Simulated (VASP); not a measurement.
Here is a VASP 6.6.1 calculation.

The input INCAR:

```
SYSTEM = Si18CN23
PREC     = Accurate       ! precision mode
ENCUT    = 520            ! plane-wave cutoff, eV
EDIFF    = 1E-6           ! SCF threshold, eV
ISMEAR   = -1             ! smearing method
SIGMA    = 0.01           ! smearing width, eV
LREAL    = Auto         
LASPH    = .True.         ! aspherical terms in the spheres
NELM     = 100            ! most SCF steps
ALGO     = Fast           ! electronic algorithm
ISIF     = 2              ! what is computed and relaxed
LWAVE    = .False.        ! write WAVECAR
LCHARG   = .False.        ! write CHGCAR
GGA      = PE             ! functional
NBANDS   = 122            ! bands
NELECT   = 192.0
```

Contents of KPOINTS:

```
regular mesh
0
Gamma
  3 3 2
  0 0 0
```

POSCAR

```
Si18CN23
1.0
    7.6044000000      0.0000000000      0.0000000000
   -3.8022000000      6.5856035805      0.0000000000
    0.0000000000      0.0000000000      8.7189000000
Si N C
18 23 1
Direct
    0.7684770000      0.1745570000      0.0833333333
    0.7684770000      0.1745570000      0.4166666667
    0.7684770000      0.1745570000      0.7500000000
    0.5939200000      0.7684770000      0.2500000000
    0.5939200000      0.7684770000      0.5833333333
    0.5939200000      0.7684770000      0.9166666667
    0.8254430000      0.5939200000      0.0833333333
    0.8254430000      0.5939200000      0.4166666667
    0.8254430000      0.5939200000      0.7500000000
    0.2315230000      0.8254430000      0.2500000000
    0.2315230000      0.8254430000      0.5833333333
    0.2315230000      0.8254430000      0.9166666667
    0.4060800000      0.2315230000      0.0833333333
    0.4060800000      0.2315230000      0.4166666667
    0.4060800000      0.2315230000      0.7500000000
    0.1745570000      0.4060800000      0.2500000000
    0.1745570000      0.4060800000      0.5833333333
    0.1745570000      0.4060800000      0.9166666667
    0.0305000000      0.3302400000      0.0833333333
    0.0305000000      0.3302400000      0.4166666667
    0.0305000000      0.3302400000      0.7500000000
    0.7002600000      0.0305000000      0.2500000000
    0.7002600000      0.0305000000      0.5833333333
    0.7002600000      0.0305000000      0.9166666667
    0.6697600000      0.7002600000      0.0833333333
    0.6697600000      0.7002600000      0.4166666667
    0.6697600000      0.7002600000      0.7500000000
    0.9695000000      0.6697600000      0.2500000000
    0.9695000000      0.6697600000      0.5833333333
    0.9695000000      0.6697600000      0.9166666667
    0.2997400000      0.9695000000      0.0833333333
    0.2997400000      0.9695000000      0.4166666667
    0.2997400000      0.9695000000      0.7500000000
    0.3302400000      0.2997400000      0.2500000000
    0.3302400000      0.2997400000      0.5833333333
    0.3302400000      0.2997400000      0.9166666667
    0.6666666667      0.3333333333      0.4166666667
    0.6666666667      0.3333333333      0.7500000000
    0.3333333333      0.6666666667      0.2500000000
    0.3333333333      0.6666666667      0.5833333333
    0.3333333333      0.6666666667      0.9166666667
    0.6666666667      0.3333333333      0.0833333333
```

Potentials or basis: VASP PAW PBE potentials, release 64 (Si, N, C).

Run with:

```bash
$ cat potpaw_PBE.64/Si/POTCAR potpaw_PBE.64/N/POTCAR potpaw_PBE.64/C/POTCAR > POTCAR
$ mpirun -np 1 vasp_std > vasp.out
```

Estimate the largest force.

1.230 eV/Å.

Estimate the band gap on the k mesh.

2.50 eV, direct.

Forces in eV/Å, atoms in the order of the input:
```
Si  -0.765  0.662  0.000
Si  -0.288  0.080 -0.597
Si  -0.288  0.080  0.597
Si   0.146  0.201 -0.469
Si   0.128 -0.015  0.000
Si   0.146  0.201  0.469
Si  -0.191 -0.993  0.000
Si   0.075 -0.289 -0.597
Si   0.075 -0.289  0.597
Si  -0.247  0.026 -0.469
Si  -0.051  0.118  0.000
Si  -0.247  0.026  0.469
Si   0.956  0.331  0.000
Si   0.213  0.209 -0.597
Si   0.213  0.209  0.597
Si   0.101 -0.227 -0.469
Si  -0.076 -0.103  0.000
Si   0.101 -0.227  0.469
N    1.085  0.143  0.000
N   -0.039  0.005  0.310
N   -0.039  0.005 -0.310
N    0.486 -0.859  0.733
N    0.078 -0.127  0.000
N    0.486 -0.859 -0.733
N   -0.666  0.869  0.000
N    0.015 -0.036  0.310
N    0.015 -0.036 -0.310
N    0.501  0.851  0.733
N    0.071  0.131  0.000
N    0.501  0.851 -0.733
N   -0.419 -1.011  0.000
N    0.024  0.031  0.310
N    0.024  0.031 -0.310
N   -0.987  0.008  0.733
N   -0.149 -0.004  0.000
N   -0.987  0.008 -0.733
N    0.000  0.000  0.633
N    0.000  0.000 -0.633
N    0.000  0.000  0.162
N    0.000  0.000  0.000
N    0.000  0.000 -0.162
C    0.000  0.000  0.000
```

Caveat: the cell carries a net charge on a neutralising background, which shifts energy and pressure; the cell is charged against a uniform background, so pressure and absolute levels hang on convention. PBE gaps usually lie below the measured ones, often by a third to a half.

Cost: the PBE single point behind this (42 atoms in its input) took 16 min (wall time) on one MPI rank of Intel Xeon Platinum 8259CL (Skylake/Cascade Lake). The host was shared with other jobs, which can slow a run.
